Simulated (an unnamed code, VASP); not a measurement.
# Cross-check of NaAg2 (Fd-3m) between VASP and the unnamed code, part 2 of 2

One calculation is typed for both programs; each brings its own data sets. How far apart do they land? The cell is taken from a series of runs on this material, whose earlier steps may have relaxed, scaled, displaced or heated it; both programs get it as it stands.

VASP 6.6.1 and the unnamed code.

So far: Set-up; the unnamed code: relaxation of cell and atoms, PBE; VASP: relaxation of cell and atoms, PBE.

### 3. VASP: relaxation of cell and atoms, PBE (continued)

Level of this step: VASP Kohn-Sham DFT of a periodic cell, PBE, VASP PAW PBE potentials, recommended; plane waves and PAW (Na_pv, Ag) (VASP).

Numbers of over 12 decimals in the logs are rounded to 6 here.

From OUTCAR (step 3):

```text
 ion  position               nearest neighbor table
   1  0.750  0.750  0.750-
   2  0.500  0.500  0.500-
   3  0.125  0.625  0.125-   6 2.80   4 2.80   4 2.80   5 2.80   6 2.80   5 2.80
   4  0.125  0.125  0.625-   6 2.80   3 2.80   5 2.80   6 2.80   3 2.80   5 2.80
   5  0.625  0.125  0.125-   6 2.80   4 2.80   3 2.80   3 2.80   4 2.80   6 2.80
   6  0.125  0.125  0.125-   3 2.80   4 2.80   5 2.80   4 2.80   3 2.80   5 2.80

----------------------------------------------------------------------------------------

  volume of cell :     123.8520

  direct lattice vectors                    reciprocal lattice vectors
     0.000000000  3.956316300  3.956316300    -0.126380189  0.126380189  0.126380189
     3.956316300  0.000000000  3.956316300     0.126380189 -0.126380189  0.126380189
     3.956316300  3.956316300  0.000000000     0.126380189  0.126380189 -0.126380189

 Following reciprocal coordinates:
            Coordinates               Weight
  0.000000  0.000000  0.000000      1.000000
  0.111111  0.000000  0.000000      8.000000
  0.222222  0.000000  0.000000      8.000000
  0.333333  0.000000  0.000000      8.000000
  0.444444  0.000000  0.000000      8.000000
  0.111111  0.111111  0.000000      6.000000
  0.222222  0.111111  0.000000     24.000000
  0.333333  0.111111  0.000000     24.000000
  0.444444  0.111111  0.000000     24.000000
 -0.444444  0.111111  0.000000     24.000000
 -0.333333  0.111111  0.000000     24.000000
 -0.222222  0.111111  0.000000     24.000000
 -0.111111  0.111111  0.000000     12.000000
  0.222222  0.222222  0.000000      6.000000
[...]
34       9.3684      0.00000

 k-point    19 :      -0.2222    0.2222    0.0000
  band No.  band energies     occupation
      1     -19.5858      2.00000
      2     -19.5839      2.00000
      3     -19.5794      2.00000
      4     -19.5640      2.00000
      5     -19.5591      2.00000
      6     -19.5576      2.00000
      7      -1.6228      2.00000
      8      -0.8774      2.00000
      9      -0.7686      2.00000
     10      -0.6223      2.00000
     11      -0.5036      2.00000
     12      -0.3538      2.00000
     13      -0.3162      2.00000
     14      -0.2489      2.00000
     15      -0.0642      2.00000
     16       0.2027      2.00000
     17       0.2863      2.00000
     18       0.3688      2.00000
     19       0.5827      2.00000
     20       0.7427      2.00000
     21       0.7774      2.00000
     22       0.7934      2.00000
     23       0.8240      2.00000
     24       0.9246      2.00000
     25       0.9743      2.00000
     26       1.3343      2.00000
     27       1.6208      2.00000
     28       2.9572      2.00000
     29       3.6899      2.00000
     30       5.9634      0.00000
     31       6.0660      0.00000
     32       7.4637      0.00000
     33       8.4046      0.00000
     34       8.7683      0.00000

 k-point    20 :       0.3333    0.3333    0.0000
  band No.  band energies     occupation
      1     -19.5856      2.00000
      2     -19.5856      2.00000
      3     -19.5768      2.00000
      4     -19.5666      2.00000
      5     -19.5576      2.00000
      6     -19.5575      2.00000
      7      -1.4889      2.00000
      8      -0.9144      2.00000
      9      -0.6128      2.00000
     10      -0.5943      2.00000
     11      -0.5943      2.00000
     12      -0.2639      2.00000
     13      -0.2064      2.00000
     14      -0.0448      2.00000
     15      -0.0407      2.00000
     16      -0.0407      2.00000
     17       0.2317      2.00000
     18       0.5290      2.00000
     19       0.5586      2.00000
     20       0.5586      2.00000
     21       0.6944      2.00000
     22       0.9068      2.00000
     23       0.9346      2.00000
     24       0.9346      2.00000
     25       1.1239      2.00000
     26       1.1239      2.00000
     27       1.1435      2.00000
     28       2.8707      2.00000
     29       4.9564      0.00335
     30       4.9564      0.00335
     31       5.2076      0.00002
     32       5.6800      0.00000
     33       9.6879      0.00000
     34      10.8271      0.00000

 k-point    21 :       0.4444    0.3333    0.0000
  band No.  band energies     occupation
      1     -19.5863      2.00000
      2     -19.5860      2.00000
      3     -19.5753      2.00000
      4     -19.5681      2.00000
      5     -19.5571      2.00000
      6     -19.5569      2.00000
      7      -1.2759      2.00000
      8      -0.8777      2.00000
      9      -0.6084      2.00000
     10      -0.4742      2.00000
     11      -0.4461      2.00000
     12      -0.2215      2.00000
     13      -0.1142      2.00000
     14      -0.0308      2.00000
     15       0.0217      2.00000
     16       0.1395      2.00000
     17       0.1644      2.00000
     18       0.4525      2.00000
     19       0.4772      2.00000
     20       0.5551      2.00000
     21       0.6754      2.00000
     22       0.8157      2.00000
     23       0.8644      2.00000
     24       0.9265      2.00000
     25       0.9302      2.00000
     26       0.9327      2.00000
     27       1.1807      2.00000
     28       2.3534      2.00000
     29       4.0931      1.99996
     30       4.9240      0.00640
     31       5.3444      0.00000
     32       6.2357      0.00000
     33       9.7773      0.00000
     34      10.6275      0.00000

 [... further k-points ...]

------------------------ aborting loop because EDIFF is reached ----------------------------------------

  FORCE on cell =-STRESS in cart. coord.  units (eV):
  Direction    XX          YY          ZZ          XY          YZ          ZX
  --------------------------------------------------------------------------------------
  augment   451.54870   451.54870   451.54870     0.00001     0.00001     0.00001
  -------------------------------------------------------------------------------------
  Total        0.0019097      0.0019097      0.0019097      0.0000000      0.0000000     -0.0000000
  in kB        0.0237322      0.0237322      0.0237322      0.0000000      0.0000000     -0.0000000
  external PRESSURE =       0.0237322 kB  Pullay stress =       0.0000000 kB

 VOLUME and BASIS-vectors are now :
 -----------------------------------------------------------------------------
  energy-cutoff  :      600.00
  volume of cell :      128.92
      direct lattice vectors                 reciprocal lattice vectors
     0.000000000  4.009609573  4.009609573    -0.124700421  0.124700421  0.124700421
     4.009609573  0.000000000  4.009609573     0.124700421 -0.124700421  0.124700421
     4.009609573  4.009609573  0.000000000     0.124700421  0.124700421 -0.124700421

 POSITION                                       TOTAL-FORCE (eV/Angst)
 -----------------------------------------------------------------------------------
      6.01441      6.01441      6.01441        -0.000000     -0.000000      0.000000
      4.00961      4.00961      4.00961         0.000000      0.000000     -0.000000
      3.00721      1.00240      3.00721         0.000000      0.000000     -0.000000
      3.00721      3.00721      1.00240         0.000000      0.000000     -0.000000
      1.00240      3.00721      3.00721         0.000000      0.000000     -0.000000
      1.00240      1.00240      1.00240         0.000000      0.000000     -0.000000
 -----------------------------------------------------------------------------------
    total drift:                                0.000000      0.000000      0.000000

  FREE ENERGIE OF THE ION-ELECTRON SYSTEM (eV)
  ---------------------------------------------------
  free  energy   TOTEN  =       -14.1062054431 eV

  energy  without entropy=      -14.0921975919  energy(sigma->0) =      -14.09920152

 reached required accuracy - stopping structural energy minimisation

[... 3 further parts left out ...]
```

### 4. Comparison

Known differences besides the potentials themselves: the data sets hold 94 valence electrons in the unnamed code (on its default PAW (the set named soft_2) files) and 58 in VASP; the cutoff is 420 eV in the unnamed code and 600 eV in VASP; the unnamed code adds a Pulay correction to the stress that steers its cell, VASP none. Total energies have different zeros and are not compared.

Both answers:

```
                                         quantity  unnamed   VASP  difference
                                      volume (Å³)  129.14  128.92     +0.16 %
edge a after relaxation, in the typed setting (Å)   5.673   5.670     +0.05 %
```

### 5. What came out

* difference in volume (relaxation of cell and atoms, PBE): 0.16 %

In words: The difference in volume is 0.16 % (relaxation of cell and atoms, PBE), within the 1.2 % picked in this series as the mark of a large difference, as far as the stopping tolerances let one tell. The data sets hold unlike numbers of valence electrons (94 in the unnamed code and 58 in VASP), so part of the differences may come from the potentials. Such differences can come from data sets, numerical settings and the points named under the comparisons, not from the functional's error against experiment.

Wall times of the underlying runs (cell relaxation, PBE, NaAg2, 6 atoms, k-mesh 9×9×9), on shared hosts:

| program | cutoff | hardware | wall time |
| --- | --- | --- | --- |
| VASP | 600 eV | 1 MPI rank of an x86-64 processor (model not recorded) | not given |
| unnamed code | 420 eV | 1 thread of Intel Xeon Platinum 8488C (Sapphire Rapids) | 18 s |

[Lines on the potential files, build, host, timing and source positions are cut from VASP's logs without a mark.]

[Logs are printed without paths, hosts, clocks, repeated set-up lines and the standing remarks that a program may print on its own settings, such as how far it seeks lower states.]

[Hosts, paths, dates, database ids (printed as entryN), source tags and the programs' standing remarks are cut or masked in the printed files.]

[VASP runs that did not converge can be left out without a line of their own.]
